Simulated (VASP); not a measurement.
# ZrPbO3 (P4/mmm) in VASP: notebook

Runs on ZrPbO3. Level: LDA. Tasks: single point.

All numbers are computed with VASP 6.6.1; they aren't measurements. Logs are shortened: lines on timing, memory, paths and dates and some standing lists are left out, and cuts for length are marked.

## 1. The cell of the first run

The structure is tetragonal, space group P4/mmm (No. 123). Conventional cell: a = 4.328 Å, b = 4.328 Å, c = 3.981 Å, α = 90.00°, β = 90.00°, γ = 90.00°. Within 2.6 Å of Zr (site symmetry 4/mmm) lie 6 O at 1.99 to 2.16 Å. Within 4.0 Å of Pb (site symmetry 4/mmm) lie 12 O at 2.94 to 3.06 Å and 8 Zr at 3.65 Å and 2 Pb at 3.98 Å. O (site symmetry mmm) has 2 Zr at 2.16 Å and 4 Pb at 2.94 Å and 8 O at 2.94 to 3.06 Å within 3.1 Å. Within 2.6 Å of O (site symmetry 4/mmm) lie 2 Zr at 1.99 Å.

## 2. Single point, LDA

Contents of INCAR:

```
SYSTEM = ZrPbO3
PREC = Accurate
ENCUT = 520
EDIFF = 1E-6
ISMEAR = 0
SIGMA = 0.05
LREAL = .FALSE.
LASPH = .TRUE.
NELM = 80
ALGO = Normal
ISIF = 2
LWAVE = .FALSE.
LCHARG = .FALSE.
GGA = CA
NBANDS = 30
```

Contents of KPOINTS:

```
Automatic mesh
0
G
  8 8 8
  0 0 0
```

Contents of POSCAR:

```
ZrPbO3
1.0
    4.3275564005      0.0000000000      0.0000000000
    0.0000000000      4.3275564005      0.0000000000
    0.0000000000      0.0000000000      3.9813518885
Zr Pb O
1 1 3
Direct
    0.0000000000      0.0000000000      0.0000000000
    0.5000000000      0.5000000000      0.5000000000
    0.5000000000      0.0000000000      0.0000000000
    0.0000000000      0.0000000000      0.5000000000
    0.0000000000      0.5000000000      0.0000000000
```

Potentials or basis: VASP PAW LDA potentials, release 64 (Zr_sv, Pb_d, O).

Started as:

```console
> cat potpaw_LDA.64/Zr_sv/POTCAR potpaw_LDA.64/Pb_d/POTCAR potpaw_LDA.64/O/POTCAR > POTCAR
> mpirun -np 1 vasp_std > vasp.out
```

OUTCAR:

```text
SYSTEM = ZrPbO3
   PREC = Accurate
   ENCUT = 520
   EDIFF = 1E-6
   ISMEAR = 0
   LREAL = .FALSE.
   LASPH = .TRUE.
   NELM = 80
   ISIF = 2
   GGA = CA

 ion  position               nearest neighbor table
   1  0.000  0.000  0.000-   4 1.99   4 1.99   5 2.16   3 2.16   5 2.16   3 2.16   2 3.65   2 3.65
                             2 3.65   2 3.65   2 3.65   2 3.65   2 3.65   2 3.65
   2  0.500  0.500  0.500-   3 2.94   5 2.94   3 2.94   5 2.94   3 2.94   3 2.94   5 2.94   5 2.94
                             1 3.65   1 3.65   1 3.65   1 3.65   1 3.65   1 3.65   1 3.65   1 3.65
   3  0.500  0.000  0.000-   1 2.16   1 2.16   2 2.94   2 2.94   2 2.94   2 2.94
   4  0.000  0.000  0.500-   1 1.99   1 1.99
   5  0.000  0.500  0.000-   1 2.16   1 2.16   2 2.94   2 2.94   2 2.94   2 2.94

  LATTYP: Found a simple tetragonal cell.
 ALAT       =     4.3275564005
 C/A-ratio  =     0.9200000000

  Lattice vectors:

 A1 = (   4.3275564005,   0.0000000000,   0.0000000000)
 A2 = (   0.0000000000,   4.3275564005,   0.0000000000)
 A3 = (   0.0000000000,   0.0000000000,   3.9813518885)

Analysis of symmetry for initial positions (statically):
=====================================================================
 Subroutine PRICEL returns:
 Original cell was already a primitive cell.

 Routine SETGRP: Setting up the symmetry group for a
 simple tetragonal supercell.

 Subroutine GETGRP returns: Found 16 space group operations
 (whereof 16 operations were pure point group operations)
 out of a pool of 16 trial point group operations.

The static configuration has the point symmetry D_4h.

Analysis of symmetry for dynamics (positions and initial velocities):
=====================================================================
 Subroutine PRICEL returns:
 Original cell was already a primitive cell.

 Routine SETGRP: Setting up the symmetry group for a
 simple tetragonal supercell.

 Subroutine GETGRP returns: Found 16 space group operations
 (whereof 16 operations were pure point group operations)
 out of a pool of 16 trial point group operations.

The dynamic configuration has the point symmetry D_4h.

 Subroutine INISYM returns: Found 16 space group operations
 (whereof 16 operations are pure point group operations),
 and found     1 'primitive' translations

----------------------------------------------------------------------------------------

                                     Primitive cell

  volume of cell :      74.5617

  direct lattice vectors                    reciprocal lattice vectors
     4.327556400  0.000000000  0.000000000     0.231077289  0.000000000  0.000000000
     0.000000000  4.327556400  0.000000000     0.000000000  0.231077289  0.000000000
     0.000000000  0.000000000  3.981351888     0.000000000  0.000000000  0.251170966

  length of vectors
     4.327556400  4.327556400  3.981351888     0.231077289  0.231077289  0.251170966

  position of ions in fractional coordinates (direct lattice)
     0.000000000  0.000000000  0.000000000
     0.500000000  0.500000000  0.500000000
     0.500000000  0.000000000  0.000000000
     0.000000000  0.000000000  0.500000000
     0.000000000  0.500000000  0.000000000

  ion indices of the primitive-cell ions
   primitive index   ion index
                 1           1
                 2           2
                 3           3
                 4           4
                 5           5

----------------------------------------------------------------------------------------

 KPOINTS: Automatic mesh

Automatic generation of k-mesh.
 Grid dimensions read from file:
 generate k-points for:    8    8    8

 Generating k-lattice:

  Cartesian coordinates                     Fractional coordinates (reciprocal lattice)
     0.028884661  0.000000000  0.000000000     0.125000000  0.000000000  0.000000000
     0.000000000  0.028884661  0.000000000     0.000000000  0.125000000  0.000000000
     0.000000000  0.000000000  0.031396371     0.000000000  0.000000000  0.125000000

  Length of vectors
     0.028884661  0.028884661  0.031396371

  Shift w.r.t. Gamma in fractional coordinates (k-lattice)
     0.000000000  0.000000000  0.000000000

 Subroutine IBZKPT returns following result:
 ===========================================

 Found     75 irreducible k-points:

 Following reciprocal coordinates:
            Coordinates               Weight
  0.000000  0.000000  0.000000      1.000000
  0.125000  0.000000  0.000000      4.000000
  0.250000  0.000000  0.000000      4.000000
  0.375000  0.000000  0.000000      4.000000
  0.500000  0.000000  0.000000      2.000000
  0.125000  0.125000  0.000000      4.000000
[... 16 lines left out ...]
  0.375000  0.125000  0.125000     16.000000
  0.500000  0.125000  0.125000      8.000000
 [... further k-points ...]
   k-points           NKPTS =     75   k-points in BZ     NKDIM =     75   number of bands    NBANDS=     30
   number of dos      NEDOS =    301   number of ions     NIONS =      5
   total plane-waves  NPLWV =  30720
   dimension x,y,z NGX =    32 NGY =   32 NGZ =   30
   dimension x,y,z NGXF=    64 NGYF=   64 NGZF=   60
   ions per type =               1   1   3
   NGX,Y,Z   is equivalent  to a cutoff of  12.29, 12.29, 12.53 a.u.
   NGXF,Y,Z  is equivalent  to a cutoff of  24.59, 24.59, 25.05 a.u.
 SYSTEM =  ZrPbO3
   PREC   = accura    normal or accurate (medium, high low for compatibility)
   ISTART =      0    job   : 0-new  1-cont  2-samecut
   ICHARG =      2    charge: 1-file 2-atom 10-const
   ISPIN  =      1    spin polarized calculation?
   LNONCOLLINEAR =      F non collinear calculations
   LSORBIT =      F    spin-orbit coupling
   LASPH  =      T    aspherical Exc in radial PAW
   ENCUT  =  520.0 eV  38.22 Ry    6.18 a.u.   8.05  8.05  7.40*2*pi/ulx,y,z
   NELM   =     80;   NELMIN=  2; NELMDL= -5     # of ELM steps
   EDIFF  = 0.1E-05   stopping-criterion for ELM
   LREAL  =      F    real-space projection
   EDIFFG = 0.1E-04   stopping-criterion for IOM
   NSW    =      0    number of steps for IOM
   IBRION =     -1    ionic relax: 0-MD 1-quasi-New 2-CG
   NFREE  =      0    steps in history (QN), initial steepest desc. (CG)
   ISIF   =      2    stress and relaxation
   ISYM   =      2    0-nonsym 1-usesym 2-fastsym
   POTIM  = 0.5000    time-step for ionic-motion
   TEBEG  =    0.0;   TEEND  =   0.0 temperature during run
   PSTRESS=    0.0 pullay stress
   NELECT =      44.0000    total number of electrons
   NUPDOWN=      -1.0000    fix difference up-down
   EMIN   =  10.00;   EMAX   =-10.00  energy-range for DOS
   EFERMI =   0.00;   METHOD = LEGACY
   ISMEAR =     0;   SIGMA  =   0.05  broadening in eV -4-tet -1-fermi 0-gaus
   EFERMI_NEDOS =   21; number of points for ismear=-14 and -15
   IALGO  =     38    algorithm
   IMIX   =      4    mixing-type and parameters
     AMIX     =   0.40;   BMIX     =  1.00
     AMIX_MAG =   1.60;   BMIX_MAG =  1.00
  volume/ion in A,a.u.               =      14.91       100.63
  Fermi-wavevector in a.u.,A,eV,Ry     =   1.373158  2.594892 25.654625  1.885562
  Thomas-Fermi vector in A             =   2.498700
   LORBIT       =      0    0 simple, 1 ext, 2 COOP (PROOUT), +10 PAW based schemes
   GGA     = CA    functional components
   LHFCALC =     F    Hartree Fock is set to
   AEXX    =    0.0000 exact exchange contribution
   IVDW    =     0    specifies the selected vdW correction
   LEPSILON=     F    determine dielectric tensor
   LRPA    =     F    only Hartree local field effects (RPA)
 non-spin polarized calculation
 Gauss-broadening in eV      SIGMA  =   0.05
  energy-cutoff  :      520.00
  volume of cell :       74.56
 maximum number of plane-waves:      2052
   NGX = 17   NGY = 17   NGZ = 15

 number of electron      43.9999989 magnetization

 Free energy of the ion-electron system (eV)
  ---------------------------------------------------
  ext. energy  EPLUGINS =         0.00000000
  ---------------------------------------------------
  free energy    TOTEN  =       -42.76214481 eV

  energy without entropy =      -42.76214481  energy(sigma->0) =      -42.76214481

 E-fermi :   5.1293     XC(G=0): -11.2487

 val. band max:        4.8438121218   @ k =   0.5000   0.0000   0.5000
 cond. band min:       6.5934160437   @ k =   0.0000   0.0000   0.5000
 fundamental gap:      1.7496039220
 Fermi energy:         5.1292755765

 k-point     1 :       0.0000    0.0000    0.0000
  band No.  band energies     occupation
      1     -42.0020      2.00000
      2     -20.4255      2.00000
      3     -20.2728      2.00000
      4     -20.2728      2.00000
      5     -11.7014      2.00000
      6     -11.2890      2.00000
[... 22 lines left out ...]
     29      11.4350      0.00000
     30      12.3922      0.00000

 k-point     2 :       0.1250    0.0000    0.0000
  band No.  band energies     occupation
      1     -42.0017      2.00000
      2     -20.4250      2.00000
      3     -20.2987      2.00000
      4     -20.2723      2.00000
      5     -11.6727      2.00000
      6     -11.2615      2.00000
[... 22 lines left out ...]
     29      11.7641      0.00000
     30      12.6359      0.00000

 k-point     3 :       0.2500    0.0000    0.0000
  band No.  band energies     occupation
      1     -42.0010      2.00000
      2     -20.4237      2.00000
      3     -20.3599      2.00000
      4     -20.2709      2.00000
      5     -11.6141      2.00000
      6     -11.1937      2.00000
[... 22 lines left out ...]
     29      12.0616      0.00000
     30      13.4511      0.00000

 k-point     4 :       0.3750    0.0000    0.0000
  band No.  band energies     occupation
      1     -42.0002      2.00000
      2     -20.4224      2.00000
      3     -20.4194      2.00000
      4     -20.2695      2.00000
      5     -11.5633      2.00000
      6     -11.1000      2.00000
[... 616 lines left out ...]
     29      12.6627      0.00000
     30      13.8855      0.00000

 k-point    23 :       0.3750    0.1250    0.1250
  band No.  band energies     occupation
      1     -41.9989      2.00000
      2     -20.4871      2.00000
      3     -20.4163      2.00000
      4     -20.2931      2.00000
      5     -11.3804      2.00000
      6     -11.1078      2.00000
[... 22 lines left out ...]
     29      12.8022      0.00000
     30      14.6847      0.00000

 k-point    24 :       0.5000    0.1250    0.1250
  band No.  band energies     occupation
      1     -41.9986      2.00000
      2     -20.4864      2.00000
      3     -20.4403      2.00000
      4     -20.2925      2.00000
      5     -11.3690      2.00000
      6     -11.0825      2.00000
[... 22 lines left out ...]
     29      12.8259      0.00000
     30      15.0085      0.00000

 [... further k-points ...]

------------------------ aborting loop because EDIFF is reached ----------------------------------------

  FORCE on cell =-STRESS in cart. coord.  units (eV):
  Direction    XX          YY          ZZ          XY          YZ          ZX
  --------------------------------------------------------------------------------------
  -------------------------------------------------------------------------------------
  Total       -7.0800750     -7.0800750      1.5576846      0.0000000     -0.0000000      0.0000000
  in kB     -152.1361446   -152.1361446     33.4714154      0.0000000     -0.0000000      0.0000000
  external PRESSURE =     -90.2669579 kB  Pullay stress =       0.0000000 kB

 VOLUME and BASIS-vectors are now :
 -----------------------------------------------------------------------------
  energy-cutoff  :      520.00
  volume of cell :       74.56
      direct lattice vectors                 reciprocal lattice vectors
     4.327556400  0.000000000  0.000000000     0.231077289  0.000000000  0.000000000
     0.000000000  4.327556400  0.000000000     0.000000000  0.231077289  0.000000000
     0.000000000  0.000000000  3.981351888     0.000000000  0.000000000  0.251170966

 POSITION                                       TOTAL-FORCE (eV/Angst)
 -----------------------------------------------------------------------------------
      0.00000      0.00000      0.00000         0.000000      0.000000      0.000000
      2.16378      2.16378      1.99068         0.000000      0.000000      0.000000
      2.16378      0.00000      0.00000         0.000000      0.000000      0.000000
      0.00000      0.00000      1.99068         0.000000      0.000000      0.000000
      0.00000      2.16378      0.00000         0.000000      0.000000      0.000000
 -----------------------------------------------------------------------------------
    total drift:                                0.000000      0.000000     -0.000000

  FREE ENERGIE OF THE ION-ELECTRON SYSTEM (eV)
  ---------------------------------------------------
  free  energy   TOTEN  =       -42.7621448078 eV

  energy  without entropy=      -42.7621448078  energy(sigma->0) =      -42.76214481
```

It took 2.4 min on 1 thread of Intel Xeon Platinum 8259CL at 2.50GHz (Skylake/Cascade Lake), shared host; peak memory 0.27 GiB.

What came out:

* Free energy: -42.7621 eV
* Pressure: -9.0 GPa
* Band gap on the k mesh: 1.75 eV (least direct gap 1.77 eV)

Caveat: the stress differs along the axes, from -15 to 3 GPa; spin-orbit coupling is left out, which moves the levels of the heavy elements.

## 3. Single point, LDA

Contents of INCAR:

```
PREC = Accurate ; ENCUT = 520
EDIFF = 1E-7 ; ISMEAR = 0
SIGMA = 0.05 ; LREAL = F
LASPH = T ; NELM = 60
ALGO = Normal ; ISIF = 2
LWAVE = F ; LCHARG = F
GGA = CA ; NBANDS = 30
```

Contents of KPOINTS:

```
Automatic mesh
0
Gamma
  8 8 8
```

Edit POSCAR of step 2 so:

```diff
@@ -2,5 +2,5 @@
 1.0
-    4.3275564005      0.0000000000      0.0000000000
-    0.0000000000      4.3275564005      0.0000000000
-    0.0000000000      0.0000000000      3.9813518885
+    4.0773167447      0.0000000000      0.0000000000
+    0.0000000000      4.0773167447      0.0000000000
+    0.0000000000      0.0000000000      4.4850484192
 Zr Pb O
```

Potentials or basis: VASP PAW LDA potentials, release 64 (Zr_sv, Pb_d, O).

Started as:

```console
> cat potpaw_LDA.64/Zr_sv/POTCAR potpaw_LDA.64/Pb_d/POTCAR potpaw_LDA.64/O/POTCAR > POTCAR
> mpirun -np 1 vasp_std > vasp.out
```

Wall time 3.1 min (1 thread of Intel Xeon Platinum 8259CL at 2.50GHz (Skylake/Cascade Lake), shared host); peak memory 0.27 GiB.

Results (log left out):

```
Free energy            : -42.7519 eV
Pressure               : -8.6 GPa
Band gap on the k mesh : 1.81 eV (least direct gap 1.95 eV)
```

Stress tensor (GPa, compression positive):
```
 -3.54   0.00   0.00
  0.00  -3.54   0.00
  0.00   0.00 -18.83
```

Levels at points of the mesh, in eV from the valence-band top:
```tsv
k point	band 20	band 21	band 22	band 23	band 24	band 25
(0.00, 0.00, 0.00)	-0.76	-0.49	-0.49	3.30	3.30	3.52
(0.50, 0.00, 0.00)	-0.79	-0.55	-0.13	1.81	3.38	4.40
(0.50, 0.50, 0.00)	-2.47	-1.29	0.00	3.44	4.31	4.31
(0.00, 0.00, 0.50)	-0.60	-0.51	-0.51	2.31	3.53	4.42
(0.50, 0.00, 0.50)	-1.70	-0.82	-0.20	3.59	3.96	4.20
(0.50, 0.50, 0.50)	-0.42	-0.42	-0.01	5.12	5.20	5.20
```

Caveat: the stress differs along the axes, from -19 to -4 GPa; spin-orbit coupling is left out, which moves the levels of the heavy elements. A k mesh can miss the band edges.

## 4. Single point, LDA

Contents of INCAR:

```
SYSTEM = ZrPbO3
PREC = Accurate ; ENCUT = 520
EDIFF = 1E-7 ; ISMEAR = 0
SIGMA = 0.05 ; LREAL = .FALSE.
LASPH = .TRUE. ; NELM = 80
ALGO = Normal ; ISIF = 2
LWAVE = .FALSE. ; LCHARG = .FALSE.
NBANDS = 30
```

Contents of KPOINTS:

```
Automatic mesh
0
G
  8 8 8
  0 0 0
```

Edit POSCAR of step 3 so:

```diff
@@ -2,5 +2,5 @@
 1.0
-    4.0773167447      0.0000000000      0.0000000000
-    0.0000000000      4.0773167447      0.0000000000
-    0.0000000000      0.0000000000      4.4850484192
+    3.6768416462      0.0000000000      0.0000000000
+    0.0000000000      3.6768416462      0.0000000000
+    0.0000000000      0.0000000000      5.5152624693
 Zr Pb O
```

Started as:

```console
> cat potpaw_LDA.64/Zr_sv/POTCAR potpaw_LDA.64/Pb_d/POTCAR potpaw_LDA.64/O/POTCAR > POTCAR
> mpirun -np 1 vasp_std > vasp.out
```

Wall time 2.7 min (1 thread of Intel Xeon Platinum 8259CL at 2.50GHz (Skylake/Cascade Lake), shared host); peak memory 0.28 GiB.

It converged, with:

- Free energy: -38.9899 eV
- Pressure: 25.9 GPa
- Band gap on the k mesh: 0.38 eV (least direct gap 0.40 eV)

Stress tensor (GPa, compression positive):
```
 48.22   0.00   0.00
  0.00  48.22   0.00
  0.00   0.00 -18.68
```

Levels at points of the mesh, in eV from the valence-band top:
```
           k point  band 19  band 20  band 21  band 22  band 23  band 24  band 25  band 26
(0.00, 0.00, 0.00)    -2.03    -1.99     0.00     0.00     2.91     2.91     3.09     3.23
(0.50, 0.00, 0.00)    -2.06    -1.98    -0.33    -0.02     0.38     2.38     3.14     4.39
(0.50, 0.50, 0.00)    -4.30    -4.30    -2.50    -0.18     1.97     3.84     4.29     4.29
(0.00, 0.00, 0.50)    -2.08    -2.08    -0.01    -0.01     1.57     3.11     3.11     3.59
(0.50, 0.00, 0.50)    -3.00    -2.12    -0.43    -0.03     1.62     1.73     3.44     4.81
(0.50, 0.50, 0.50)    -3.20    -3.20    -3.11    -0.18     3.21     4.85     4.85     5.79
```

Caveat: the stress differs along the axes, from -19 to 48 GPa; spin-orbit coupling is left out, which moves the levels of the heavy elements. A k mesh can miss the band edges.

## 5. The runs side by side

```tsv
cell	gap on the mesh (eV)	pressure (GPa)
a = 4.328, b = 4.328, c = 3.981 Å, 5 atoms	1.75	-9.0
a = 4.077, b = 4.077, c = 4.485 Å, 5 atoms	1.81	-8.6
a = 3.677, b = 3.677, c = 5.515 Å, 5 atoms	0.38	25.9
```

Alike in all rows: task single point; level LDA; potentials or basis VASP PAW LDA potentials, release 64 (Zr_sv, Pb_d, O); no spin polarisation; k mesh 8 × 8 × 8; cutoff (eV) 520; smearing gaussian 0.05 eV.

Caveats: spin-orbit coupling is left out, which moves the levels of the heavy elements; the stress differs along the axes, from -15 to 3 GPa (at least some runs); the stress differs along the axes, from -19 to -4 GPa (at least some runs); the stress differs along the axes, from -19 to 48 GPa (at least some runs).

Total energies depend on the potentials used, so only differences within one code and one set of settings carry meaning.
